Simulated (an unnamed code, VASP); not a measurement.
# Cross-check of Ca8F15 (F centre in CaF2) between VASP and the unnamed code

One calculation is typed for both programs; each brings its own data sets and cutoff. How far apart do they land? The cell is taken from a series of runs on this material, whose earlier steps may have relaxed, scaled, displaced or heated it; both programs get it as it stands.

Program: the unnamed code. Level of theory: plane waves, with VASP 6.6.1 beside it; single point at PBE. Results are calculated unless marked as measured.

**1. The starting structure**

The cell holds 23 atoms: 8 Ca and 15 F. Cell: a = 7.793 Å, b = 7.793 Å, c = 7.793 Å, α = 60.0°, β = 60.0°, γ = 60.0°. It derives from CaF2 (CaF2 (Fm-3m)). Nearest the centre at fractional (0.375, 0.375, 0.375): Ca4 at 2.42 Å, Ca8 at 2.42 Å, Ca6 at 2.42 Å, Ca7 at 2.42 Å, F14 at 2.72 Å, F20 at 2.72 Å, F18 at 2.72 Å, F12 at 2.72 Å.

**2. The unnamed code: single point, PBE**

The unnamed code runs on its default PAW (the set named soft_2) files.

A single point gives forces, pressure and levels at one fixed geometry, so differences don't come from the geometry; what else differs is listed under the comparison.

input.yaml

```yaml
crystal:
  lattice:
    - [0.0, 5.51043522, 5.51043522]
    - [5.51043522, 0.0, 5.51043522]
    - [5.51043522, 5.51043522, 0.0]
  atoms:
    - { symbol: Ca, position: [0.00049599, 0.00049599, 0.00049599] }
    - { symbol: F, position: [0.125, 0.125, 0.125] }
    - { symbol: Ca, position: [0.00049599, 0.00049599, 0.498512029] }
    - { symbol: F, position: [0.128330268, 0.128330268, 0.621669732] }
    - { symbol: F, position: [0.375304471, 0.375304471, 0.874695529] }
    - { symbol: Ca, position: [0.00049599, 0.498512029, 0.00049599] }
    - { symbol: F, position: [0.128330268, 0.621669732, 0.128330268] }
    - { symbol: F, position: [0.375304471, 0.874695529, 0.375304471] }
    - { symbol: Ca, position: [-0.005230557, 0.501743519, 0.501743519] }
    - { symbol: F, position: [0.128330268, 0.621669732, 0.621669732] }
    - { symbol: F, position: [0.375304471, 0.874695529, 0.874695529] }
    - { symbol: Ca, position: [0.498512029, 0.00049599, 0.00049599] }
    - { symbol: F, position: [0.621669732, 0.128330268, 0.128330268] }
    - { symbol: F, position: [0.874695529, 0.375304471, 0.375304471] }
    - { symbol: Ca, position: [0.501743519, -0.005230557, 0.501743519] }
    - { symbol: F, position: [0.621669732, 0.128330268, 0.621669732] }
    - { symbol: F, position: [0.874695529, 0.375304471, 0.874695529] }
    - { symbol: Ca, position: [0.501743519, 0.501743519, -0.005230557] }
    - { symbol: F, position: [0.621669732, 0.621669732, 0.128330268] }
    - { symbol: F, position: [0.874695529, 0.874695529, 0.375304471] }
    - { symbol: Ca, position: [0.501743519, 0.501743519, 0.501743519] }
    - { symbol: F, position: [0.625, 0.625, 0.625] }
    - { symbol: F, position: [0.875, 0.875, 0.875] }
basis:
  ecutwfc: 420
  xc_grid: 2
hamiltonian:
  xc: pbe
kpoints:
  mp_grid: { grid: [1, 1, 1] }
magnetization:
  spin_polarized: true
  initial_magnetization: 1
  spin_locking: { lock_magnetization: hard }
scf:
  occupations: { method: fermi_dirac, width: 0.01 }
  max_iter: 120
  n_extra_bands: 30
  lower_state_search: "off"
output:
  forces: true
  eigenvalues: true
  eigenstates: { localisation: true }
checkpoint:
  read: "../relax.run"
  write: "../ground_geo.run"
  compress: false
  write_wavefunctions: true
  write_every: 100000
```

Command:

```sh
> dft run input.yaml --threads 2 --pin off --max-ram 3768MiB --backend cpu --events-out ev --progress --plain --runs-dir out
```

Numbers of over 12 decimals in the logs are rounded to 6 here.

The log of the run:

```text
scf.n_extra_bands = 30 over 93 filled bands (N_el = 185.0): the run solves 123 bands
Engine: dft, x86_64-unknown-linux-gnu
Pseudopotentials: kind: paw
Pseudopotential: Ca, paw, valence charge 10, recommended cutoff 420 eV (normal), Ca.paw
Pseudopotential: F, paw, valence charge 7, recommended cutoff 420 eV (normal), F.paw
Functional definition: PBE
  parameter kappa = 0.804
  parameter beta = 0.066725
  exchange = pbe_x(kappa = kappa, mu = beta*pi^2/3)
  correlation = pbe_c(beta = beta)
Crystal: 23 atoms, lattice volume = 334.648 Å³
Basis set: ecut = 420 eV, 6567 PW (Γ), exchange–correlation on 108×108×108 points (8 copies of the dense FFT grid, shifted against one another)
Bands: 123, of which v1, the nominal top of the filled ones, is band 93 counted from 1 (92 counted from 0)
Symmetry: 24 space group operations
Space group: F-43m (ITA 216), of the structure as read, at distance tolerance 6.9e-5 Å
Magnetic group: BNS 216.74 (UNI 1576), of the structure as read, at distance tolerance 6.9e-5 Å
k-points: 1
Non-local potential: Ca, projectors of the file, l = 0: 3, l = 1: 2, l = 2: 2
Non-local potential: F, projectors of the file, l = 0: 2, l = 1: 2, l = 2: 1
PAW form: soft (Blöchl's): semilocal exchange-correlation on the pseudo side does not see the compensation charge
PAW one-centre angular grid: Ca, 110 points (default); XC on 64 Gauss nodes
PAW one-centre angular grid: F, 110 points (default); XC on 64 Gauss nodes
Initial density: read from a saved state, or passed on in memory by an earlier SCF of this step, an earlier step, the calling program or the single point that the run made first
Starting moments: Σ|m| = 1 μB on 23 of 23 sites; this step starts from the density that it was given
Initial wavefunctions: those read from a saved state, or passed on in memory by an earlier step or the calling program
Functional: x = pbe(κ = 0.804, μ = 0.219515), c = pbe(β = 0.066725)
iter 1 solved again at ethr=7.42e-12 eV; its pass at ethr=3.10e-3 eV (dr2=1.37e-8 eV) is discarded
SCF iter   1: F=—  HF=-26706.346738 eV  |F-HF|=—  |Δ(HF+E_count)|=         —  Δρ=8.25e-7 (↑8.09e-7 ↓8.25e-7)  dr2=1.37e-8  dr2_m=7.01e-11  M=1.000 μB ∫|m|=1.012 μB  β_m=0.30  ethr=7.42e-12  ⟨swp⟩=17.0  Hψ=1969  notcnv=0  defer=10
preconditioner: auto → Resta (q_TF=auto, 2.472 Å⁻¹)  ε∞=3.1  [insulator: Δε(μ)=2.529 eV  Ē_g=18.188 eV  σ=0.010 eV  W_gap=1.00  n_scr=64 (ndim 8)  ℏωp=26.4 eV  f_vac=0.109  D(μ)=0.00/eV (n_scr^D=0)  ε∞_Penn≈3.1]
spin=Collinear: Resta preconditioning applied to the charge; magnetization (m = ρ↑ − ρ↓) channel mixes plain (no charge-response kernel on spin).
SCF iter   2: F=-26706.346738 eV  HF=-26706.346738 eV  |F-HF|=1.17e-8  |Δ(HF+E_count)|=   5.29e-9  Δρ=5.92e-7 (↑5.92e-7 ↓5.51e-7)  dr2=8.52e-9  dr2_m=4.36e-11  M=1.000 μB ∫|m|=1.012 μB  ethr=7.41e-12  ⟨swp⟩=20.0  Hψ=1026  notcnv=0
SCF 1 converged in 2 iterations: F = -26706.346738 eV  dr2 = 8.52e-9
  greatest PAW one-centre occupation: 0.996 electrons in one spin orbital (limit 2), on the Ca atom at site 20 (counted from 0), in its partial waves of l = 0
SCF converged after 2 iterations
Magnetization: 1.0000 μB (93.0000 up, 92.0000 down)
Absolute magnetization: 1.0143 μB (∫|ρ↑−ρ↓|, with the PAW one-centre terms)
Spin contamination: 0.0005 ħ² per cell (⟨S²⟩ above its minimum at these occupations)
Per-site moments (μB) at R_I (Å): [(0.00177329, 0.980356), (0.00154547, 0.980356), (0.00177329, 0.980356), (0.00936071, 0.980423), (0.00138949, 0.978957), (0.00177329, 0.980356), (0.00936071, 0.980423), (0.00138949, 0.978957), (0.025803, 0.970533), (0.00936071, 0.980423), (0.00138949, 0.978957), (0.00177329, 0.980356), (0.00936071, 0.980423), (0.00138949, 0.978957), (0.025803, 0.970533), (0.00936071, 0.980423), (0.00138949, 0.978957), (0.025803, 0.970533), (0.00936071, 0.980423), (0.00138949, 0.978957), (0.025803, 0.970533), (0.00455986, 0.970533), (0.00190592, 0.988167)]
Free energy (F): -26706.346738 eV
Harris-Foulkes:  -26706.346738 eV  (|F-HF|=1.17e-8)
Internal energy: -26706.346738 eV  (E = F + TS)
E sigma→0 (E₀):  -26706.346738 eV
Fermi energy:    8.571957 (↑ 9.386059, ↓ 5.909184) eV
--- Per-component energies (eV) ---
  E_band       = -1557.670731
  E_kinetic    = 5337.204575
  E_local      = -14417.195966  (includes V_loc(G=0)·N_el)
  E_nonlocal   = 1606.761031
  E_hartree    = 5172.805007
  E_xc         = -2309.574294
  E_vxc        = -2922.569284  (∫ρ·V_xc dr)
  E_paw        = -9874.978996  (= ΣΔE_a)
  E_vpaw       = -1507.511128  (= ΣTr[D̂ρ^β])
  E_aug_tail   = 0.030691  (compensation charges beyond the density's cutoff)
  E_ewald      = -12221.398786
  E_smearing   = -0.000000  (= −TS)
  E_closure    = 0.000000  (closes the sum)
  Σ components = -26706.346738   (vs F -26706.346738, Δ=0.00e0)
--- Forces (eV/Å), atoms counted from 1 ---
  atom   1  Ca     0.00691820     0.00691820     0.00691820
  atom   2  F     -0.00000000     0.00000000     0.00000000
  atom   3  Ca    -0.00691820    -0.00691820     0.00691820
  atom   4  F     -0.00000000     0.00000000     0.01663186
  atom   5  F      0.00000000     0.00000000    -0.00848008
  atom   6  Ca    -0.00691820     0.00691820    -0.00691820
  atom   7  F     -0.00000000     0.01663186     0.00000000
  atom   8  F      0.00000000    -0.00848008    -0.00000000
  atom   9  Ca    -0.01898648     0.01898648     0.01898648
  atom  10  F     -0.01663186     0.00000000     0.00000000
  atom  11  F      0.00848008     0.00000000     0.00000000
  atom  12  Ca     0.00691820    -0.00691820    -0.00691820
  atom  13  F      0.01663186    -0.00000000     0.00000000
  atom  14  F     -0.00848008    -0.00000000    -0.00000000
  atom  15  Ca     0.01898648    -0.01898648     0.01898648
  atom  16  F     -0.00000000    -0.01663186    -0.00000000
  atom  17  F      0.00000000     0.00848008    -0.00000000
  atom  18  Ca     0.01898648     0.01898648    -0.01898648
  atom  19  F     -0.00000000     0.00000000    -0.01663186
  atom  20  F      0.00000000    -0.00000000     0.00848008
  atom  21  Ca    -0.01898648    -0.01898648    -0.01898648
  atom  22  F     -0.00000000    -0.00000000     0.00000000
  atom  23  F     -0.00000000     0.00000000     0.00000000
  max |Σ_I F_I| component: 2.08e-17 eV/Å
--- Band table (eV) ---
  k-point 0 ↑: bands = [... 89 lower, 2.7837, 2.7837, 2.7837, 8.1283, 10.6571, 10.6571, 10.6571, 10.6597, ... 26 higher]
  k-point 0 ↓: bands = [... 89 lower, 2.7918, 2.7918, 2.7918, 9.0156, 10.7563, 10.7563, 10.7563, 10.9585, ... 26 higher]
```

Wall time 2.4 s (2 threads of Intel Xeon Platinum 8375C at 2.90GHz (Ice Lake), shared host); peak memory 0.59 GiB.

(Continued in part 2 of 2.)

[Lines on the potential files, build, host, timing and source positions are cut from VASP's logs without a mark.]

[Logs are printed without paths, hosts, clocks, repeated set-up lines and the standing remarks that a program may print on its own settings, such as how far it seeks lower states.]

[Hosts, paths, dates, database ids (printed as entryN), source tags and the programs' standing remarks are cut or masked in the printed files.]
